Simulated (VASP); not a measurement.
# Lattice of In2Ni3Se2 across functionals and dispersion corrections, part 2 of 4

Aim: relax In2Ni3Se2 with several functionals and dispersion schemes, and compare the cells. The start is a computed cell from the Materials Project.

VASP 6.6.1, plane waves and PAW; the level of theory is named at each step.

Still holding for the runs below: The k-mesh is coarse for a metal.

So far. Step 2 (Relaxation with LDA): It ends with a largest force of 0.002 eV/Å and a pressure of 0.00 GPa. The conventional cell has a = 5.294 and c = 13.979 Å.

## Step 3: Relaxation with PBEsol

This step: PBEsol, spin-polarised from a ferromagnetic start; plane waves and PAW (In_d, Ni, Se) (VASP 6.6.1).

PBEsol restores the gradient expansion of exchange and is tuned for the cells of solids.

INCAR reads:

```
SYSTEM = In2Ni3Se2
PREC = Accurate
ENCUT = 520
EDIFF = 1E-06
NELM = 100
ISMEAR = -1
SIGMA = 0.05
LREAL = .FALSE.
ALGO = Normal
GGA = PS
NBANDS = 47
ISPIN = 2
MAGMOM = 0 0 1 1 1 0 0
LASPH = .TRUE.
LMAXMIX = 4
LORBIT = 11
LWAVE = .FALSE.
LCHARG = .FALSE.
KPAR = 8
IBRION = 2
NSW = 60
ISIF = 3
EDIFFG = -0.01
```

POSCAR reads:

```
In2Ni3Se2
1.0
    2.7100825649      1.5646668984      4.7174557328
   -2.7100825649      1.5646668984      4.7174557328
    0.0000000000     -3.1293337967      4.7174557328
In Ni Se
2 3 2
Direct
    0.0000000000      0.0000000000      0.0000000000
    0.5000000000      0.5000000000      0.5000000000
    0.0000000000      0.0000000000      0.5000000000
    0.0000000000      0.5000000000      0.0000000000
    0.5000000000      0.0000000000      0.0000000000
    0.2827914800      0.2827914800      0.2827914800
    0.7172085200      0.7172085200      0.7172085200
```

KPOINTS reads:

```
Automatic mesh
0
Gamma
5 5 5
0 0 0
```

The projector-augmented-wave data sets are In_d, Ni and Se (PBE family, release 64).

The run is started by

```console
> mpirun -np 8 vasp_std
```

Log:

```text
[banner, memory and clock lines left out]
running    8 mpi-ranks, on    1 nodes
 distrk:  each k-point on    1 cores,    8 groups
 distr:  one band on    1 cores,    1 groups

 POSCAR found type information on POSCAR InNiSe
 POSCAR found :  3 types and       7 ions
 [... a notice as in an earlier step ...]

 [... a notice as in an earlier step ...]

 LDA part: xc-table for (Slater+PW92), standard interpolation
 POSCAR, INCAR and KPOINTS ok, starting setup
 FFT: planning ... GRIDC
 FFT: planning ... GRID_SOFT
 FFT: planning ... GRID
 WAVECAR not read
 entering main loop
       N       E                     dE             d eps       ncg     rms          rms(c)
DAV:   1     0.635140013946E+03    0.63514E+03   -0.29449E+04  3572   0.186E+03
DAV:   2     0.496757207509E+02   -0.58546E+03   -0.55910E+03  3572   0.455E+02
DAV:   3    -0.327382848869E+02   -0.82414E+02   -0.78975E+02  3881   0.182E+02
DAV:   4    -0.371895385403E+02   -0.44513E+01   -0.44074E+01  4185   0.420E+01
DAV:   5    -0.373513151346E+02   -0.16178E+00   -0.16173E+00  5218   0.785E+00    0.197E+01
DAV:   6    -0.426024723898E+02   -0.52512E+01   -0.41835E+01  4385   0.842E+01    0.265E+01
DAV:   7    -0.346129089858E+02    0.79896E+01   -0.16451E+01  4547   0.640E+01    0.552E+00
DAV:   8    -0.346514137162E+02   -0.38505E-01   -0.27054E+00  5297   0.146E+01    0.375E+00
DAV:   9    -0.345577784894E+02    0.93635E-01   -0.61526E-01  4436   0.799E+00    0.114E+00
DAV:  10    -0.345599451592E+02   -0.21667E-02   -0.32544E-02  4171   0.143E+00    0.962E-01
DAV:  11    -0.345589602722E+02    0.98489E-03   -0.34022E-03  5337   0.414E-01    0.678E-01
DAV:  12    -0.345582311385E+02    0.72913E-03   -0.21728E-03  5521   0.564E-01    0.884E-02
DAV:  13    -0.345583068005E+02   -0.75662E-04   -0.63122E-04  4090   0.153E-01    0.744E-02
DAV:  14    -0.345583104354E+02   -0.36349E-05   -0.28175E-05  4521   0.443E-02    0.471E-02
DAV:  15    -0.345583074917E+02    0.29437E-05   -0.14332E-05  5091   0.304E-02    0.146E-02
DAV:  16    -0.345583083271E+02   -0.83540E-06   -0.40792E-06  3413   0.188E-02
   1 F= -.34558308E+02 E0= -.34543288E+02  d E =-.345583E+02  mag=     0.0008
 curvature:   0.00 expect dE= 0.000E+00 dE for cont linesearch  0.000E+00
 trial: gam= 0.00000 g(F)=  0.241E-03 g(S)=  0.560E-01 ort = 0.000E+00 (trialstep = 0.100E+01)
 search vector abs. value=  0.562E-01
 bond charge predicted
       N       E                     dE             d eps       ncg     rms          rms(c)
DAV:   1    -0.358803850569E+02   -0.13221E+01   -0.16924E+01  4092   0.492E+01    0.103E+01
DAV:   2    -0.377748125615E+02   -0.18944E+01   -0.16346E+01  3948   0.548E+01    0.147E+01
DAV:   3    -0.345846681737E+02    0.31901E+01   -0.71826E+00  4158   0.421E+01    0.154E+00
DAV:   4    -0.345953728296E+02   -0.10705E-01   -0.72019E-01  4699   0.657E+00    0.178E+00
DAV:   5    -0.345734841985E+02    0.21889E-01   -0.13014E-01  4382   0.412E+00    0.594E-01
DAV:   6    -0.345727951801E+02    0.68902E-03   -0.97281E-03  4578   0.710E-01    0.382E-01
DAV:   7    -0.345723447770E+02    0.45040E-03   -0.15125E-03  6305   0.446E-01    0.134E-01
DAV:   8    -0.345722858382E+02    0.58939E-04   -0.50270E-04  4552   0.235E-01    0.389E-02
DAV:   9    -0.345722791192E+02    0.67190E-05   -0.91954E-05  4366   0.517E-02    0.207E-02
DAV:  10    -0.345722781519E+02    0.96721E-06   -0.71352E-06  4496   0.243E-02
   2 F= -.34572278E+02 E0= -.34557274E+02  d E =-.139698E-01  mag=    -0.0000
[...]
3 F= -.34577230E+02 E0= -.34562236E+02  d E =-.189216E-01  mag=     0.0000
[...]
4 F= -.34583951E+02 E0= -.34568083E+02  d E =-.672083E-02  mag=    -0.0000
 trial-energy change:   -0.006721  1 .order   -0.006738   -0.010240   -0.003237
 step:   1.3740(harm=  1.3643)  dis= 0.02058  next Energy=   -34.584714 (dE=-0.748E-02)
 bond charge predicted
       N       E                     dE             d eps       ncg     rms          rms(c)
DAV:   1    -0.345902620777E+02   -0.63113E-02   -0.16446E-01  4379   0.335E+00    0.669E-01
DAV:   2    -0.345974030830E+02   -0.71410E-02   -0.79181E-02  4450   0.352E+00    0.962E-01
DAV:   3    -0.345851952393E+02    0.12208E-01   -0.32609E-02  4278   0.250E+00    0.175E-01
DAV:   4    -0.345847837930E+02    0.41145E-03   -0.26499E-03  4450   0.407E-01    0.758E-02
DAV:   5    -0.345847233597E+02    0.60433E-04   -0.29686E-04  5074   0.208E-01    0.341E-02
DAV:   6    -0.345847218831E+02    0.14766E-05   -0.12216E-04  4242   0.106E-01    0.159E-02
DAV:   7    -0.345847217024E+02    0.18070E-06   -0.11985E-05  4565   0.288E-02    0.125E-02
DAV:   8    -0.345847217972E+02   -0.94823E-07   -0.26353E-06  3288   0.186E-02
   5 F= -.34584722E+02 E0= -.34568459E+02  d E =-.749185E-02  mag=     0.0000
 curvature:  -0.81 expect dE=-0.422E-04 dE for cont linesearch -0.768E-05
 trial: gam=-0.00088 g(F)=  0.575E-05 g(S)=  0.461E-04 ort = 0.352E-03 (trialstep = 0.102E+01)
 search vector abs. value=  0.513E-04
 reached required accuracy - stopping structural energy minimisation
```

It took 5.1 min on 8 MPI ranks of AMD EPYC 7R43, shared host; peak memory 3.4 GiB; 41 min of CPU time.

OUTCAR, selected parts (step 3):

```text
The static configuration has the point symmetry D_3d.

 Found     19 irreducible k-points:

   NELECT =      68.0000    total number of electrons

 E-fermi :   8.1547

 spin component 1
 k-point     1 :       0.0000    0.0000    0.0000
  band No.  band energies     occupation
    ...
     32       6.9979      1.00000
     33       6.9979      1.00000
     34       7.6108      0.99998
     35       7.7578      0.99964
     36       7.7578      0.99964
     37       8.3446      0.02192
     38       8.6553      0.00004
     39      11.8347      0.00000
     40      11.8347      0.00000
     41      13.4317      0.00000
    ...

 k-point     2 :       0.2000   -0.0000    0.0000
  band No.  band energies     occupation
    ...
     31       6.8079      1.00000
     32       7.0922      1.00000
     33       7.2763      1.00000
     34       7.8581      0.99735
     35       8.0021      0.95489
     36       8.2280      0.18765
     37       8.8993      0.00000
     38       9.8701      0.00000
     39      12.1301      0.00000
     40      12.1418      0.00000
    ...

 k-point     3 :       0.4000    0.0000    0.0000
  band No.  band energies     occupation
    ...
     30       6.7278      1.00000
     31       6.9169      1.00000
     32       6.9684      1.00000
     33       7.8225      0.99870
     34       8.0813      0.81295
     35       8.4753      0.00164
     36       9.3609      0.00000
     37       9.5763      0.00000
     38      10.7660      0.00000
     39      11.6230      0.00000
    ...

 k-point     4 :       0.2000    0.2000    0.0000
  band No.  band energies     occupation
    ...
     30       6.8139      1.00000
     31       6.9529      1.00000
     32       7.0761      1.00000
     33       7.1722      1.00000
     34       7.6106      0.99998
     35       8.4408      0.00326
     36       8.8130      0.00000
     37       9.0096      0.00000
     38       9.7734      0.00000
     39      11.6831      0.00000
    ...

  Total       -0.0372991     -0.0372991     -0.0625435      0.0000000     -0.0000000      0.0000000
  in kB       -0.5124357     -0.5124357     -0.8592561      0.0000000     -0.0000000      0.0000000
  external PRESSURE =      -0.6280425 kB  Pullay stress =       0.0000000 kB

  energy-cutoff  :      520.00
  volume of cell :      116.62
      direct lattice vectors                 reciprocal lattice vectors
     2.675356457  1.544617771  4.703444147     0.186890984  0.107901560  0.070870052
    -2.675356457  1.544617771  4.703444147    -0.186890984  0.107901560  0.070870052
    -0.000000000 -3.089235541  4.703444147     0.000000000 -0.215803119  0.070870052

 POSITION                                       TOTAL-FORCE (eV/Angst)
 -----------------------------------------------------------------------------------
     -0.00000      0.00000      0.00000        -0.000000      0.000000      0.000000
     -0.00000      0.00000      7.05517        -0.000000      0.000000     -0.000000
     -0.00000     -1.54462      2.35172         0.000000      0.000000      0.000000
     -1.33768      0.77231      2.35172        -0.000000      0.000000      0.000000
      1.33768      0.77231      2.35172        -0.000000      0.000000      0.000000
     -0.00000      0.00000      4.01250        -0.000000      0.000000      0.007721
     -0.00000      0.00000     10.09783         0.000000     -0.000000     -0.007721
 -----------------------------------------------------------------------------------
    total drift:                               -0.000000      0.000000     -0.000000

  FREE ENERGIE OF THE ION-ELECTRON SYSTEM (eV)
  ---------------------------------------------------
  free  energy   TOTEN  =       -34.5847217972 eV

  energy  without entropy=      -34.5521953780  energy(sigma->0) =      -34.56845859

 total charge
# of ion       s       p       d       tot
------------------------------------------
    1        0.876   0.554   9.885  11.315
    2        0.931   0.620   9.888  11.438
    3        0.433   0.505   8.469   9.406
    4        0.433   0.505   8.469   9.406
    5        0.433   0.505   8.469   9.406
    6        1.467   2.326   0.091   3.884
    7        1.467   2.326   0.091   3.884
--------------------------------------------------
tot          6.038   7.342  45.362  58.741

 magnetization (x)
# of ion       s       p       d       tot
------------------------------------------
    1       -0.000  -0.000  -0.000  -0.000
    2       -0.000  -0.000  -0.000  -0.000
    3        0.000   0.000   0.000   0.000
    4        0.000   0.000   0.000   0.000
    5        0.000   0.000   0.000   0.000
    6       -0.000   0.000  -0.000   0.000
    7       -0.000   0.000  -0.000   0.000
--------------------------------------------------
tot         -0.000   0.000  -0.000  -0.000

[... 8 parts as in an earlier step ...]

[... 4 further parts left out ...]
```

CONTCAR:

```
In2Ni3Se2
   1.00000000000000
     2.6753564569907011    1.5446177706503028    4.7034441470065609
    -2.6753564569907011    1.5446177706503028    4.7034441470065609
    -0.0000000000000000   -3.0892355412021852    4.7034441470066612
  In              Ni              Se
     2     3     2
Direct
     0.0000000000000000    0.0000000000000000    0.0000000000000000
     0.5000000000000000    0.5000000000000000    0.5000000000000000
     0.0000000000000000    0.0000000000000000    0.5000000000000000
     0.0000000000000000    0.5000000000000000    0.0000000000000000
     0.5000000000000000    0.0000000000000000    0.0000000000000000
     0.2843660359791089    0.2843660359791089    0.2843660359791088
     0.7156339640208912    0.7156339640208912    0.7156339640208912
```

The PAW data sets were made with PBE, which is usual practice but a small mismatch for other functionals.

Relaxation path:

```tsv
step	energy less that of the first step (eV)	largest force (eV/Å)	pressure (GPa)	volume (Å³)
1	0.0000	0.0499	-2.17	120.02
2	-0.0140	0.4339	1.27	116.04
3	-0.0189	0.3009	0.12	117.36
4	-0.0256	0.0997	0.06	116.86
5	-0.0264	0.0077	-0.06	116.62
```

```tsv
conventional cell, symmetrised	before	after	change
a (Å)	5.420	5.351	-1.3 %
b (Å)	5.420	5.351	-1.3 %
c (Å)	14.152	14.110	-0.3 %
volume (Å³/atom)	17.15	16.66	-2.8 %
```

The atoms that moved most (Å, as changes of fractional coordinates times the final cell):

```tsv
atom	dx	dy	dz	length
Se6	0.000	0.000	0.022	0.022
Se7	0.000	0.000	-0.022	0.022
```

The relaxed structure:

```xyz
7
Lattice="2.6754 1.5446 4.7034 -2.6754 1.5446 4.7034 0.0000 -3.0892 4.7034" Properties=species:S:1:pos:R:3 pbc="T T T"
In    0.0000    0.0000    0.0000
In    0.0000    0.0000    7.0552
Ni    0.0000   -1.5446    2.3517
Ni   -1.3377    0.7723    2.3517
Ni    1.3377    0.7723    2.3517
Se    0.0000    0.0000    4.0125
Se    0.0000    0.0000   10.0978
```

Numbers from this step:

| Property | Result |
| --- | --- |
| free energy (TOTEN) | -34.58 eV |
| energy at zero smearing | -34.57 eV |
| Fermi energy | 8.155 eV |
| pressure | -0.06280 GPa |
| SCF cycles over all ionic steps | 52 |

It ends at 16.66 Å³/atom, -2.8 % from the start, with -0.06 GPa left. The conventional cell has a = 5.351 and c = 14.110 Å.

## Step 4: Relaxation with r2SCAN

This step: r2SCAN, spin-polarised from a ferromagnetic start; plane waves and PAW (In_d, Ni, Se) (VASP 6.6.1).

r2SCAN adds the kinetic-energy density, costs more than a GGA and is run with LASPH.

Changes to INCAR since step 3:

```diff
@@ -9,3 +9,4 @@
 ALGO = Normal
-GGA = PS
+METAGGA = R2SCAN
+LASPH = .TRUE.
 NBANDS = 47
@@ -13,3 +14,2 @@
 MAGMOM = 0 0 1 1 1 0 0
-LASPH = .TRUE.
 LMAXMIX = 4
```

POSCAR is that of step 3.

KPOINTS is that of step 3.

The run is started by

```console
> mpirun -np 8 vasp_std
```

Log:

```text
[banner, memory and clock lines left out]
running    8 mpi-ranks, on    1 nodes
[...]
[... a notice as in an earlier step ...]

 [... a notice as in an earlier step ...]

 LDA part: xc-table for (None), standard interpolation
 POSCAR, INCAR and KPOINTS ok, starting setup
[...]
entering main loop
       N       E                     dE             d eps       ncg     rms          rms(c)
DAV:   1     0.565588589558E+03    0.56559E+03   -0.30357E+04  3572   0.192E+03
DAV:   2    -0.345262557581E+02   -0.60011E+03   -0.57312E+03  3572   0.467E+02
DAV:   3    -0.120722884430E+03   -0.86197E+02   -0.82682E+02  3909   0.188E+02
DAV:   4    -0.125344063883E+03   -0.46212E+01   -0.45792E+01  4169   0.433E+01
[...]
DAV:  18    -0.112205306672E+03   -0.18833E-05   -0.75686E-06  3472   0.226E-02    0.441E-03
DAV:  19    -0.112205307707E+03   -0.10346E-05   -0.87050E-06  3672   0.234E-02    0.309E-03
DAV:  20    -0.112205308191E+03   -0.48384E-06   -0.37682E-06  2954   0.139E-02
   1 F= -.11220531E+03 E0= -.11219354E+03  d E =-.112205E+03  mag=     0.0002
[... from here on, the cycles between the ionic steps are left out ...]
   2 F= -.11220622E+03 E0= -.11219469E+03  d E =-.913560E-03  mag=     0.0000
   3 F= -.11220649E+03 E0= -.11219524E+03  d E =-.118208E-02  mag=     0.0000
   4 F= -.11220652E+03 E0= -.11219521E+03  d E =-.120864E-02  mag=     0.0000
   5 F= -.11220651E+03 E0= -.11219518E+03  d E =-.120577E-02  mag=     0.0000
[...]
reached required accuracy - stopping structural energy minimisation
```

It took 15 min on 8 MPI ranks; peak memory 3.6 GiB.

From OUTCAR (step 4):

```text
  Total       -0.0621847     -0.0621847      0.0300262      0.0000000      0.0000000      0.0000000
  in kB       -0.8267003     -0.8267003      0.3991759      0.0000000      0.0000000      0.0000000
  external PRESSURE =      -0.4180749 kB  Pullay stress =       0.0000000 kB

 POSITION                                       TOTAL-FORCE (eV/Angst)
 -----------------------------------------------------------------------------------
      0.00000     -0.00000      0.00000        -0.000000      0.000000      0.000000
      0.00000      0.00000      7.09183        -0.000000     -0.000000      0.000000
      0.00000     -1.56615      2.36394        -0.000000      0.000000      0.000000
     -1.35633      0.78308      2.36394         0.000000      0.000000      0.000000
      1.35633      0.78308      2.36394        -0.000000     -0.000000      0.000000
      0.00000      0.00000      4.00196        -0.000000     -0.000000     -0.006529
      0.00000      0.00000     10.18170        -0.000000      0.000000      0.006529
 -----------------------------------------------------------------------------------
    total drift:                               -0.000000      0.000000     -0.000000

  FREE ENERGIE OF THE ION-ELECTRON SYSTEM (eV)
  ---------------------------------------------------
  free  energy   TOTEN  =      -112.2065139651 eV

  energy  without entropy=     -112.1838383759  energy(sigma->0) =     -112.19517617

 magnetization (x)
# of ion       s       p       d       tot
------------------------------------------
    1        0.000  -0.000  -0.000  -0.000
    2        0.000  -0.000  -0.000   0.000
    3        0.000  -0.000   0.000   0.000
    4        0.000  -0.000   0.000   0.000
    5        0.000  -0.000   0.000   0.000
    6        0.000   0.000  -0.000   0.000
    7        0.000   0.000  -0.000   0.000
--------------------------------------------------
tot          0.000   0.000   0.000   0.000

[... 2 parts as in an earlier step ...]

[... 2 further parts left out ...]
[key lines of the parts left out:]
E-fermi :   7.8385
```

Relaxation path:

```tsv
step	energy less that of the first step (eV)	largest force (eV/Å)	pressure (GPa)	volume (Å³)
1	0.0000	0.0999	0.14	120.02
2	-0.0009	0.0489	0.06	120.29
3	-0.0012	0.0151	-0.04	120.62
4	-0.0012	0.0000	-0.06	120.55
5	-0.0012	0.0065	-0.04	120.52
```

```tsv
conventional cell, symmetrised	before	after	change
a (Å)	5.420	5.425	+0.1 %
b (Å)	5.420	5.425	+0.1 %
c (Å)	14.152	14.184	+0.2 %
volume (Å³/atom)	17.15	17.22	+0.4 %
```

The relaxed structure:

```xyz
7
Lattice="2.7127 1.5662 4.7279 -2.7127 1.5662 4.7279 0.0000 -3.1323 4.7279" Properties=species:S:1:pos:R:3 pbc="T T T"
In    0.0000    0.0000    0.0000
In    0.0000    0.0000    7.0918
Ni    0.0000   -1.5662    2.3639
Ni   -1.3563    0.7831    2.3639
Ni    1.3563    0.7831    2.3639
Se    0.0000    0.0000    4.0020
Se    0.0000    0.0000   10.1817
```

It ends at 17.22 Å³/atom, +0.4 % from the start, with -0.04 GPa left. The conventional cell has a = 5.425 and c = 14.184 Å.

(Continued in part 3 of 4.)

[Lines on the potential files, build, host, timing and source positions are cut from VASP's logs without a mark.]

[Logs are printed without paths, hosts, clocks, repeated set-up lines and the standing remarks that a program may print on its own settings, such as how far it seeks lower states.]

[Hosts, paths, dates, database ids (printed as entryN), source tags and the programs' standing remarks are cut or masked in the printed files.]

[A measured line is paired with the nearest computed mode of its activity, which favours agreement.]

[In band tables of VASP the shares of atoms and orbitals are scaled to a sum of 1 inside the atoms' spheres.]
